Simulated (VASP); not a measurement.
# GaP (P1) in VASP: notebook

GaP is run at these levels: PBE; tasks: single point.

All numbers are computed with VASP 6.6.1; they aren't measurements. Logs are shortened: lines on timing, memory, paths and dates and some standing lists are left out, and cuts for length are marked.

### Step 1. The cell of the first run

The typed cell holds 16 atoms: a = 7.837 Å, b = 7.837 Å, c = 7.837 Å, α = 60.00°, β = 60.00°, γ = 60.00°.

### Step 2. Single point, PBE

INCAR

```
PREC = Accurate
ENCUT = 520
EDIFF = 1E-6
ISMEAR = -1
SIGMA = 0.0776
LREAL = Auto
LASPH = T
NELM = 100
ALGO = Normal
ISIF = 2
LWAVE = F
LCHARG = F
GGA = PE
NBANDS = 86
```

KPOINTS

```
Automatic mesh
0
Gamma
  2 2 2
  0.5 0.5 0.5
```

POSCAR

```
GaP
1.0
   -5.5415321278      0.0000000000      5.5415321278
   -5.5415321278     -5.5415321278      0.0000000000
    0.0000000000     -5.5415321278      5.5415321278
Ga P
8 8
Direct
   -0.0081274454      0.5121542986      0.4810392575
    0.0208838454     -0.0045506368      0.4752421242
   -0.0367118687      0.5137777666      0.0180706342
    0.0263974830     -0.0129831423     -0.0278171265
    0.4742976201      0.4869031592      0.4884426252
    0.5223697947     -0.0185919702      0.5054003000
    0.5240155490      0.4854935310     -0.0204239545
    0.4723218127      0.0215603731     -0.0110049890
    0.3593430398      0.3708432889      0.3576796009
    0.3790518491      0.8617549966      0.3745969440
    0.3530097733      0.3870259976      0.8712058125
    0.4055221459      0.8682346126      0.8730520528
    0.8600228042      0.3530797900      0.3883476537
    0.8800519220      0.8742694057      0.3606529663
    0.8915500959      0.3966741416      0.8622836410
    0.8849206116      0.9053797550      0.8479333678
```

Potentials or basis: VASP PAW PBE potentials, release 64 (Ga_d, P).

Started as:

```bash
cat potpaw_PBE.64/Ga_d/POTCAR potpaw_PBE.64/P/POTCAR > POTCAR
mpirun -np 1 vasp_std > vasp.out
```

OUTCAR:

```text
PREC = Accurate
   ENCUT = 520
   EDIFF = 1E-6
   ISMEAR = -1
   LREAL = Auto
   LASPH = T
   NELM = 100
   ISIF = 2
   GGA = PE

 ion  position               nearest neighbor table
   1  0.992  0.512  0.481-  14 2.32   9 2.36  15 2.45  13 2.47
   2  0.021  0.995  0.475-  10 2.30  13 2.31  16 2.40  14 2.41
   3  0.963  0.514  0.018-  15 2.23  13 2.38  11 2.50  16 2.53
   4  0.026  0.987  0.972-  16 2.24  12 2.44  14 2.49  15 2.63
   5  0.474  0.487  0.488-   9 2.32  10 2.42  11 2.46  13 2.48
   6  0.522  0.981  0.505-  14 2.30  12 2.35   9 2.52  10 2.52
[... 8 lines left out ...]
  15  0.892  0.397  0.862-   3 2.23   7 2.37   1 2.45   4 2.63
  16  0.885  0.905  0.848-   4 2.24   2 2.40   3 2.53   8 2.64

  LATTYP: Found a face centered cubic cell.
 ALAT       =    11.0830642556

  Lattice vectors:

 A1 = (  -5.5415321278,   0.0000000000,   5.5415321278)
 A2 = (  -5.5415321278,  -5.5415321278,   0.0000000000)
 A3 = (   0.0000000000,  -5.5415321278,   5.5415321278)

Analysis of symmetry for initial positions (statically):
=====================================================================
 Subroutine PRICEL returns:
 Original cell was already a primitive cell.

 Routine SETGRP: Setting up the symmetry group for a
 face centered cubic supercell.

 Subroutine GETGRP returns: Found  1 space group operations
 (whereof  1 operations were pure point group operations)
 out of a pool of 48 trial point group operations.

The static configuration has the point symmetry C_1 .

Analysis of symmetry for dynamics (positions and initial velocities):
=====================================================================
 Subroutine PRICEL returns:
 Original cell was already a primitive cell.

 Routine SETGRP: Setting up the symmetry group for a
 face centered cubic supercell.

 Subroutine GETGRP returns: Found  1 space group operations
 (whereof  1 operations were pure point group operations)
 out of a pool of 48 trial point group operations.

The dynamic configuration has the point symmetry C_1 .

 Subroutine INISYM returns: Found  1 space group operations
 (whereof  1 operations are pure point group operations),
 and found     1 'primitive' translations

----------------------------------------------------------------------------------------

                                     Primitive cell

  volume of cell :     340.3451

  direct lattice vectors                    reciprocal lattice vectors
    -5.541532128  0.000000000  5.541532128    -0.090227754  0.090227754  0.090227754
    -5.541532128 -5.541532128  0.000000000    -0.090227754 -0.090227754 -0.090227754
     0.000000000 -5.541532128  5.541532128     0.090227754 -0.090227754  0.090227754

  length of vectors
     7.836909891  7.836909891  7.836909891     0.156279055  0.156279055  0.156279055

  position of ions in fractional coordinates (direct lattice)
     0.991872555  0.512154299  0.481039258
     0.020883845  0.995449363  0.475242124
     0.963288131  0.513777767  0.018070634
     0.026397483  0.987016858  0.972182874
     0.474297620  0.486903159  0.488442625
     0.522369795  0.981408030  0.505400300
[... 8 lines left out ...]
     0.891550096  0.396674142  0.862283641
     0.884920612  0.905379755  0.847933368

  ion indices of the primitive-cell ions
   primitive index   ion index
                 1           1
                 2           2
                 3           3
                 4           4
                 5           5
                 6           6
[... 8 lines left out ...]
                15          15
                16          16

----------------------------------------------------------------------------------------

 KPOINTS: Automatic mesh

Automatic generation of k-mesh.
 Grid dimensions read from file:
 generate k-points for:    2    2    2

 Generating k-lattice:

  Cartesian coordinates                     Fractional coordinates (reciprocal lattice)
    -0.045113877  0.045113877  0.045113877     0.500000000  0.000000000  0.000000000
    -0.045113877 -0.045113877 -0.045113877     0.000000000  0.500000000  0.000000000
     0.045113877 -0.045113877  0.045113877     0.000000000  0.000000000  0.500000000

  Length of vectors
     0.078139527  0.078139527  0.078139527

  Shift w.r.t. Gamma in fractional coordinates (k-lattice)
     0.500000000  0.500000000  0.500000000

 Subroutine IBZKPT returns following result:
 ===========================================

 Found     16 irreducible k-points:

 Following reciprocal coordinates:
            Coordinates               Weight
  0.250000  0.250000  0.250000      2.000000
  0.250000  0.000000  0.000000      2.000000
  0.000000  0.000000 -0.250000      2.000000
  0.000000  0.250000  0.000000      2.000000
 -0.250000  0.250000  0.250000      2.000000
  0.250000 -0.250000  0.250000      2.000000
[... 8 lines left out ...]
  0.000000  0.250000  0.500000      2.000000
  0.500000  0.250000  0.000000      2.000000
   k-points           NKPTS =     16   k-points in BZ     NKDIM =     16   number of bands    NBANDS=     86
   number of dos      NEDOS =    301   number of ions     NIONS =     16
   total plane-waves  NPLWV = 216000
   dimension x,y,z NGX =    60 NGY =   60 NGZ =   60
   dimension x,y,z NGXF=   120 NGYF=  120 NGZF=  120
   ions per type =               8   8
   NGX,Y,Z   is equivalent  to a cutoff of  12.73, 12.73, 12.73 a.u.
   NGXF,Y,Z  is equivalent  to a cutoff of  25.46, 25.46, 25.46 a.u.
 SYSTEM =  unknown system
   PREC   = accura    normal or accurate (medium, high low for compatibility)
   ISTART =      0    job   : 0-new  1-cont  2-samecut
   ICHARG =      2    charge: 1-file 2-atom 10-const
   ISPIN  =      1    spin polarized calculation?
   LNONCOLLINEAR =      F non collinear calculations
   LSORBIT =      F    spin-orbit coupling
   LASPH  =      T    aspherical Exc in radial PAW
   ENCUT  =  520.0 eV  38.22 Ry    6.18 a.u.  14.57 14.57 14.57*2*pi/ulx,y,z
   NELM   =    100;   NELMIN=  2; NELMDL= -5     # of ELM steps
   EDIFF  = 0.1E-05   stopping-criterion for ELM
   LREAL  =      T    real-space projection
   EDIFFG = 0.1E-04   stopping-criterion for IOM
   NSW    =      0    number of steps for IOM
   IBRION =     -1    ionic relax: 0-MD 1-quasi-New 2-CG
   NFREE  =      0    steps in history (QN), initial steepest desc. (CG)
   ISIF   =      2    stress and relaxation
   ISYM   =      2    0-nonsym 1-usesym 2-fastsym
   POTIM  = 0.5000    time-step for ionic-motion
   TEBEG  =    0.0;   TEEND  =   0.0 temperature during run
   PSTRESS=    0.0 pullay stress
   NELECT =     144.0000    total number of electrons
   NUPDOWN=      -1.0000    fix difference up-down
   EMIN   =  10.00;   EMAX   =-10.00  energy-range for DOS
   EFERMI =   0.00;   METHOD = LEGACY
   ISMEAR =    -1;   SIGMA  =   0.08  broadening in eV -4-tet -1-fermi 0-gaus
   EFERMI_NEDOS =   21; number of points for ismear=-14 and -15
   IALGO  =     38    algorithm
   IMIX   =      4    mixing-type and parameters
     AMIX     =   0.40;   BMIX     =  1.00
     AMIX_MAG =   1.60;   BMIX_MAG =  1.00
  volume/ion in A,a.u.               =      21.27       143.55
  Fermi-wavevector in a.u.,A,eV,Ry     =   1.229011  2.322494 20.551169  1.510468
  Thomas-Fermi vector in A             =   2.363915
   LORBIT       =      0    0 simple, 1 ext, 2 COOP (PROOUT), +10 PAW based schemes
   GGA     = PE    functional components
   LHFCALC =     F    Hartree Fock is set to
   AEXX    =    0.0000 exact exchange contribution
   IVDW    =     0    specifies the selected vdW correction
   LEPSILON=     F    determine dielectric tensor
   LRPA    =     F    only Hartree local field effects (RPA)
 non-spin polarized calculation
  energy-cutoff  :      520.00
  volume of cell :      340.35
 maximum number of plane-waves:      9165
 NGX is ok and might be reduce to    60
   NGX = 29   NGY = 29   NGZ = 29

 number of electron     143.9999991 magnetization

 Free energy of the ion-electron system (eV)
  ---------------------------------------------------
  ext. energy  EPLUGINS =         0.00000000
  ---------------------------------------------------
  free energy    TOTEN  =       -71.47485628 eV

  energy without entropy =      -71.47480103  energy(sigma->0) =      -71.47482866

 E-fermi :   4.8988     XC(G=0):  -9.6228

 val. band max:        4.1952224404   @ k =   0.0000   0.0000  -0.2500
 cond. band min:       5.6257580812   @ k =   0.0000   0.2500   0.0000
 fundamental gap:      1.4305356408
 Fermi energy:         4.8988250345

 k-point     1 :       0.2500    0.2500    0.2500
  band No.  band energies     occupation
      1     -10.5620      2.00000
      2     -10.5407      2.00000
      3     -10.4933      2.00000
      4     -10.4641      2.00000
      5     -10.4545      2.00000
      6     -10.4468      2.00000
[... 76 lines left out ...]
     83       7.1155      0.00000
     84       8.2755      0.00000

 k-point     2 :       0.2500    0.0000    0.0000
  band No.  band energies     occupation
      1     -10.5622      2.00000
      2     -10.5404      2.00000
      3     -10.4917      2.00000
      4     -10.4652      2.00000
      5     -10.4551      2.00000
      6     -10.4496      2.00000
[... 1207 lines left out ...]
     83       8.3611      0.00000
     84       8.4842      0.00000

 k-point    16 :       0.5000    0.2500    0.0000
  band No.  band energies     occupation
      1     -10.5583      2.00000
      2     -10.5370      2.00000
      3     -10.4876      2.00000
      4     -10.4642      2.00000
      5     -10.4515      2.00000
      6     -10.4476      2.00000
[... 76 lines left out ...]
     83       8.4945      0.00000
     84       8.5566      0.00000
 [bands above 84 left out]

------------------------ aborting loop because EDIFF is reached ----------------------------------------

  FORCE on cell =-STRESS in cart. coord.  units (eV):
  Direction    XX          YY          ZZ          XY          YZ          ZX
  --------------------------------------------------------------------------------------
  -------------------------------------------------------------------------------------
  Total       -2.2073814      0.2266444     -1.5866645      2.2019765     -1.4984343     -2.5260400
  in kB      -10.3912646      1.0669303     -7.4692349     10.3658211     -7.0538905    -11.8913524
  external PRESSURE =      -5.5978564 kB  Pullay stress =       0.0000000 kB

 VOLUME and BASIS-vectors are now :
 -----------------------------------------------------------------------------
  energy-cutoff  :      520.00
  volume of cell :      340.35
      direct lattice vectors                 reciprocal lattice vectors
    -5.541532128  0.000000000  5.541532128    -0.090227754  0.090227754  0.090227754
    -5.541532128 -5.541532128  0.000000000    -0.090227754 -0.090227754 -0.090227754
     0.000000000 -5.541532128  5.541532128     0.090227754 -0.090227754  0.090227754

 POSITION                                       TOTAL-FORCE (eV/Angst)
 -----------------------------------------------------------------------------------
     -8.33461     -5.50381      8.16219         0.786666      0.092668      0.337581
     -5.63204     -8.14988      2.74930         0.743988     -0.124984      0.211231
     -8.18521     -2.94726      5.43823        -1.576720     -0.659708      0.674890
     -5.61587    -10.85697      5.53367        -0.941613     -1.369832      0.502722
     -5.32652     -5.40491      5.33506        -0.425444     -0.558365      0.730232
     -8.33323     -8.23920      5.69542         0.351559     -0.266778     -1.429153
[... 8 lines left out ...]
     -7.13874     -6.97655      9.71893         1.495538      1.806660     -0.669218
     -9.92101     -9.71604      9.60267         1.995736      0.433623     -0.605884
 -----------------------------------------------------------------------------------
    total drift:                                0.003221      0.003653     -0.005128

  FREE ENERGIE OF THE ION-ELECTRON SYSTEM (eV)
  ---------------------------------------------------
  free  energy   TOTEN  =       -71.4748562848 eV

  energy  without entropy=      -71.4748010300  energy(sigma->0) =      -71.47482866
```

It took 15 min on 1 thread of Intel Xeon Platinum 8124M at 3.00GHz (Skylake/Cascade Lake), shared host; peak memory 0.64 GiB.

Results:

```
Free energy            : -71.4749 eV
Pressure               : -0.6 GPa
Largest force          : 2.738 eV/Å
Band gap on the k mesh : 1.43 eV (least direct gap 1.48 eV)
```

Forces on the atoms (eV/Å):
```
Ga   0.787  0.093  0.338
Ga   0.744 -0.125  0.211
Ga  -1.577 -0.660  0.675
Ga  -0.942 -1.370  0.503
Ga  -0.425 -0.558  0.730
Ga   0.352 -0.267 -1.429
Ga   0.232 -0.269 -0.130
Ga  -1.447 -1.076  2.061
P    0.005  0.746  0.536
P   -0.895  0.473  0.266
P   -0.276 -0.097 -0.226
P    1.739  1.284 -1.356
P   -0.805 -0.885 -0.789
P   -0.983  0.471 -0.115
P    1.496  1.807 -0.669
P    1.996  0.434 -0.606
```

Levels at points of the mesh, in eV from the valence-band top:
```
           k point  band 69  band 70  band 71  band 72  band 73  band 74  band 75  band 76
(0.25, 0.25, 0.25)    -0.98    -0.87    -0.12    -0.09     1.56     1.75     1.88     1.98
```

Caveat: the atoms stand as in a frame of molecular dynamics; a shifted mesh leaves out Γ, where band edges can lie; forces of over 1 eV/Å act on the atoms, so gaps and moduli don't describe the material at rest. A k mesh can miss the band edges.

### Step 3. Single point, PBE

Changes to INCAR since step 2:

```diff
@@ -7,3 +7,3 @@
 LASPH = T
-NELM = 100
+NELM = 60
 ALGO = Normal
```

KPOINTS is that of step 2.

POSCAR

```
GaP
1.0
   -5.5415321278      0.0000000000      5.5415321278
   -5.5415321278     -5.5415321278      0.0000000000
    0.0000000000     -5.5415321278      5.5415321278
Ga P
8 8
Direct
   -0.0118664836      0.4442308450      0.5379440976
   -0.0074082400     -0.0475294547      0.5225749726
   -0.0267810412      0.4806376537      0.0097296197
   -0.0217381217     -0.0735562820      0.0499822962
    0.4983878892      0.4349740188      0.5328422595
    0.4933853918     -0.0508339559      0.4947424172
    0.5213454390      0.4444997238      0.0307206556
    0.4862718356     -0.0643361785      0.0135917285
    0.3811435992      0.3299528827      0.3961979195
    0.3820872010      0.8251000616      0.3718405763
    0.3520463213      0.3534704762      0.8943266746
    0.3507748318      0.8197263672      0.8806620421
    0.8835821731      0.3120985244      0.3893540541
    0.8438849387      0.8289051465      0.4210031533
    0.8841524125      0.3141456117      0.8944436098
    0.8474451454      0.8476459924      0.8920277616
```

Potentials or basis: VASP PAW PBE potentials, release 64 (Ga_d, P).

Started as:

```bash
cat potpaw_PBE.64/Ga_d/POTCAR potpaw_PBE.64/P/POTCAR > POTCAR
mpirun -np 1 vasp_std > vasp.out
```

It took 14 min on 1 thread of Intel Xeon Platinum 8124M at 3.00GHz (Skylake/Cascade Lake), shared host; peak memory 0.64 GiB.

Results (log left out):

| Item | Value |
| --- | --- |
| Free energy | -71.7514 eV |
| Pressure | -0.9 GPa |
| Largest force | 1.904 eV/Å |
| Band gap on the k mesh | 1.24 eV (least direct gap 1.35 eV) |

Forces in eV/Å, atoms in the order of the input:
```
Ga  -0.697  0.969 -0.689
Ga  -0.266  0.649  0.296
Ga   0.035  0.535  0.957
Ga  -0.727 -0.103 -0.069
Ga  -0.896 -0.301  0.299
Ga   0.225 -1.491 -0.143
Ga   0.525  0.165 -1.585
Ga  -0.495 -0.560 -1.751
P    1.145  0.189 -0.570
P    1.490 -0.168  0.051
P    0.556  0.409  1.145
P   -0.469 -0.239  0.876
P   -0.531 -1.164 -0.626
P   -0.468  1.250  0.868
P    0.538 -0.409  0.642
P    0.035  0.270  0.299
```

Stress tensor (GPa, compression positive):
```
-0.92 -0.63 -0.07
-0.63 -1.02 -0.73
-0.07 -0.73 -0.81
```

Levels at points of the mesh, in eV from the valence-band top:
```csv
k point,band 70,band 71,band 72,band 73,band 74,band 75
"(0.25, 0.25, 0.25)",-0.87,-0.45,-0.16,1.35,1.49,1.57
```

Caveat: the atoms stand as in a frame of molecular dynamics; a shifted mesh leaves out Γ, where band edges can lie; forces of over 1 eV/Å act on the atoms, so gaps and moduli don't describe the material at rest.

(Continued in part 2 of 2.)

The gap in the log of VASP goes by the Fermi energy; the results here count the filled bands.